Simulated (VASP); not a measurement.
# SrCa3 (Pm-3m) in VASP: further runs

Runs on SrCa3. Level: r2SCAN. Tasks: single point.

Program: VASP 6.6.1. These are calculated values, not measurements. Logs are shortened: lines on timing, memory, paths and dates and some standing lists are left out, and cuts for length are marked.

## Step 1: The cell of the first run

Symmetry: Pm-3m, No. 221, cubic system. Conventional cell: a = 5.519 Å, b = 5.519 Å, c = 5.519 Å, α = 90.00°, β = 90.00°, γ = 90.00°. Sr (site symmetry m-3m) has 12 Ca at 3.90 Å within 5.1 Å. Within 5.1 Å of Ca (site symmetry 4/mmm) lie 4 Sr at 3.90 Å and 8 Ca at 3.90 Å.

## Step 2: Single point, r2SCAN

The input, POSCAR:

```
SrCa3
1.0
    5.5194768873      0.0000000000      0.0000000000
    0.0000000000      5.5194768873      0.0000000000
    0.0000000000      0.0000000000      5.5194768873
Sr Ca
1 3
Direct
    0.0000000000      0.0000000000      0.0000000000
    0.0000000000      0.5000000000      0.5000000000
    0.5000000000      0.0000000000      0.5000000000
    0.5000000000      0.5000000000      0.0000000000
```

The input, INCAR.step1:

```
SYSTEM = SrCa3
ALGO = Normal ; EDIFF = 1E-4
ENCUT = 520 ; GGA = PE
ISMEAR = -1 ; LASPH = .True.
LCHARG = .False. ; LREAL = .False.
LWAVE = .True. ; NBANDS = 28
NELM = 60 ; PREC = Accurate
SIGMA = 0.1
```

The input, INCAR.step2:

```
SYSTEM = SrCa3
ALGO = Normal ; EDIFF = 1E-6
ENCUT = 520 ; ISIF = 2
ISMEAR = -1 ; ISTART = 1
LASPH = .True. ; LCHARG = .True.
LELF = .True. ; LMIXTAU = .True.
LREAL = .False. ; LVHAR = .True.
LWAVE = .False. ; METAGGA = R2SCAN
NBANDS = 28 ; NELM = 60
PREC = Accurate ; SIGMA = 0.1
```

The input, KPOINTS:

```
k-points
0
Gamma
  4 4 4
  0 0 0
```

Potentials or basis: VASP PAW PBE potentials, release 64 (Sr_sv, Ca_sv).

Run with:

```sh
$ cat potpaw_PBE.64/Sr_sv/POTCAR potpaw_PBE.64/Ca_sv/POTCAR > POTCAR
$ cp INCAR.step1 INCAR
$ mpirun -np 1 vasp_std > vasp.out
$ cp INCAR.step2 INCAR
$ mpirun -np 1 vasp_std > vasp.out
```

OUTCAR:

```text
SYSTEM = SrCa3
   EDIFF = 1E-6
   ENCUT = 520
   ISIF = 2
   ISMEAR = -1
   ISTART = 1
   LASPH = .True.
   LREAL = .False.
   METAGGA = R2SCAN
   NELM = 60
   PREC = Accurate

 ion  position               nearest neighbor table
   1  0.000  0.000  0.000-   2 3.90   3 3.90   4 3.90   2 3.90   3 3.90   2 3.90   4 3.90   2 3.90
                             3 3.90   4 3.90   3 3.90   4 3.90
   2  0.000  0.500  0.500-   1 3.90   1 3.90   1 3.90   1 3.90
   3  0.500  0.000  0.500-   1 3.90   1 3.90   1 3.90   1 3.90
   4  0.500  0.500  0.000-   1 3.90   1 3.90   1 3.90   1 3.90

  LATTYP: Found a simple cubic cell.
 ALAT       =     5.5194768873

  Lattice vectors:

 A1 = (   5.5194768873,   0.0000000000,   0.0000000000)
 A2 = (   0.0000000000,   5.5194768873,   0.0000000000)
 A3 = (   0.0000000000,   0.0000000000,   5.5194768873)

Analysis of symmetry for initial positions (statically):
=====================================================================
 Subroutine PRICEL returns:
 Original cell was already a primitive cell.

 Routine SETGRP: Setting up the symmetry group for a
 simple cubic supercell.

 Subroutine GETGRP returns: Found 48 space group operations
 (whereof 48 operations were pure point group operations)
 out of a pool of 48 trial point group operations.

The static configuration has the point symmetry O_h .

Analysis of symmetry for dynamics (positions and initial velocities):
=====================================================================
 Subroutine PRICEL returns:
 Original cell was already a primitive cell.

 Routine SETGRP: Setting up the symmetry group for a
 simple cubic supercell.

 Subroutine GETGRP returns: Found 48 space group operations
 (whereof 48 operations were pure point group operations)
 out of a pool of 48 trial point group operations.

The dynamic configuration has the point symmetry O_h .

 Subroutine INISYM returns: Found 48 space group operations
 (whereof 48 operations are pure point group operations),
 and found     1 'primitive' translations

----------------------------------------------------------------------------------------

                                     Primitive cell

  volume of cell :     168.1488

  direct lattice vectors                    reciprocal lattice vectors
     5.519476887  0.000000000  0.000000000     0.181176590  0.000000000  0.000000000
     0.000000000  5.519476887  0.000000000     0.000000000  0.181176590  0.000000000
     0.000000000  0.000000000  5.519476887     0.000000000  0.000000000  0.181176590

[... 72 lines left out ...]
   EDIFF  = 0.1E-05   stopping-criterion for ELM
   LREAL  =      F    real-space projection
   EDIFFG = 0.1E-04   stopping-criterion for IOM
   NSW    =      0    number of steps for IOM
   IBRION =     -1    ionic relax: 0-MD 1-quasi-New 2-CG
   NFREE  =      0    steps in history (QN), initial steepest desc. (CG)
   ISIF   =      2    stress and relaxation
   ISYM   =      2    0-nonsym 1-usesym 2-fastsym
   POTIM  = 0.5000    time-step for ionic-motion
   TEBEG  =    0.0;   TEEND  =   0.0 temperature during run
   PSTRESS=    0.0 pullay stress
   NELECT =      40.0000    total number of electrons
   NUPDOWN=      -1.0000    fix difference up-down
   EMIN   =  10.00;   EMAX   =-10.00  energy-range for DOS
   EFERMI =   0.00;   METHOD = LEGACY
   ISMEAR =    -1;   SIGMA  =   0.10  broadening in eV -4-tet -1-fermi 0-gaus
   EFERMI_NEDOS =   21; number of points for ismear=-14 and -15
   IALGO  =     38    algorithm
   IMIX   =      4    mixing-type and parameters
     AMIX     =   0.40;   BMIX     =  1.00
     AMIX_MAG =   1.60;   BMIX_MAG =  1.00
  volume/ion in A,a.u.               =      42.04       283.68
  Fermi-wavevector in a.u.,A,eV,Ry     =   1.014371  1.916884 13.999700  1.028949
  Thomas-Fermi vector in A             =   2.147595
   LORBIT       =      0    0 simple, 1 ext, 2 COOP (PROOUT), +10 PAW based schemes
   METAGGA = R2SCAN    functional components
   LHFCALC =     F    Hartree Fock is set to
   AEXX    =    0.0000 exact exchange contribution
   IVDW    =     0    specifies the selected vdW correction
   LEPSILON=     F    determine dielectric tensor
   LRPA    =     F    only Hartree local field effects (RPA)
 non-spin polarized calculation
  energy-cutoff  :      520.00
  volume of cell :      168.15
 maximum number of plane-waves:      4632
 NGX is ok and might be reduce to    42
   NGX = 21   NGY = 21   NGZ = 21

 number of electron      39.9999996 magnetization

 Free energy of the ion-electron system (eV)
  ---------------------------------------------------
  ext. energy  EPLUGINS =         0.00000000
  ---------------------------------------------------
  free energy    TOTEN  =       -36.12905007 eV

  energy without entropy =      -35.97584052  energy(sigma->0) =      -36.05244529

 E-fermi :   2.1304     XC(G=0):  -8.3508

 val. band max:        2.1297016509   @ k =   0.5000   0.5000   0.5000
 cond. band min:       2.1422480348   @ k =   0.2500   0.2500   0.0000
 fundamental gap:      0.0125463839
 Fermi energy:         2.1304465966

 k-point     1 :       0.0000    0.0000    0.0000
  band No.  band energies     occupation
      1     -41.5607      2.00000
      2     -41.5458      2.00000
      3     -41.5458      2.00000
      4     -35.2995      2.00000
      5     -21.7158      2.00000
      6     -21.7158      2.00000
[... 299 lines left out ...]
     27       4.6729      0.00000
     28       4.7986      0.00000

------------------------ aborting loop because EDIFF is reached ----------------------------------------

  FORCE on cell =-STRESS in cart. coord.  units (eV):
  Direction    XX          YY          ZZ          XY          YZ          ZX
  --------------------------------------------------------------------------------------
  -------------------------------------------------------------------------------------
  Total        2.0659416      2.0659416      2.0659416     -0.0000000     -0.0000000     -0.0000000
  in kB       19.6849745     19.6849745     19.6849745     -0.0000000     -0.0000000     -0.0000000
  external PRESSURE =      19.6849745 kB  Pullay stress =       0.0000000 kB

 VOLUME and BASIS-vectors are now :
 -----------------------------------------------------------------------------
  energy-cutoff  :      520.00
  volume of cell :      168.15
      direct lattice vectors                 reciprocal lattice vectors
     5.519476887  0.000000000  0.000000000     0.181176590  0.000000000  0.000000000
     0.000000000  5.519476887  0.000000000     0.000000000  0.181176590  0.000000000
     0.000000000  0.000000000  5.519476887     0.000000000  0.000000000  0.181176590

 POSITION                                       TOTAL-FORCE (eV/Angst)
 -----------------------------------------------------------------------------------
      0.00000      0.00000      0.00000         0.000000      0.000000      0.000000
      0.00000      2.75974      2.75974         0.000000      0.000000      0.000000
      2.75974      0.00000      2.75974         0.000000      0.000000      0.000000
      2.75974      2.75974      0.00000         0.000000      0.000000      0.000000
 -----------------------------------------------------------------------------------
    total drift:                                0.000000     -0.000000     -0.000000

  FREE ENERGIE OF THE ION-ELECTRON SYSTEM (eV)
  ---------------------------------------------------
  free  energy   TOTEN  =       -36.1290500659 eV

  energy  without entropy=      -35.9758405215  energy(sigma->0) =      -36.05244529
```

OUTCAR.step1:

```text
SYSTEM = SrCa3
   EDIFF = 1E-4
   ENCUT = 520
   GGA = PE
   ISMEAR = -1
   LASPH = .True.
[... 522 lines left out ...]
      0.00000      2.75974      2.75974         0.000000      0.000000      0.000000
      2.75974      0.00000      2.75974         0.000000      0.000000      0.000000
      2.75974      2.75974      0.00000         0.000000      0.000000      0.000000
 -----------------------------------------------------------------------------------
    total drift:                                0.000000     -0.000000     -0.000000

  FREE ENERGIE OF THE ION-ELECTRON SYSTEM (eV)
  ---------------------------------------------------
  free  energy   TOTEN  =        -7.4234671924 eV

  energy  without entropy=       -7.2699652000  energy(sigma->0) =       -7.34671620
```

It took 2.6 min on 1 thread of Oxide Virtual Turin-like, shared host; peak memory 0.27 GiB.

Results:

| Property | Result |
| --- | --- |
| Free energy | -36.1291 eV |
| Pressure | 2.0 GPa |
| Band gap on the k mesh | zero (bands 20 and 21 overlap by 0.65 eV) |

Caveat: the PAW data sets were made with another functional, which shifts forces and pressure a little.

(Part 1 of 2 ends here.)

The gap in the log of VASP goes by the Fermi energy; the results here count the filled bands.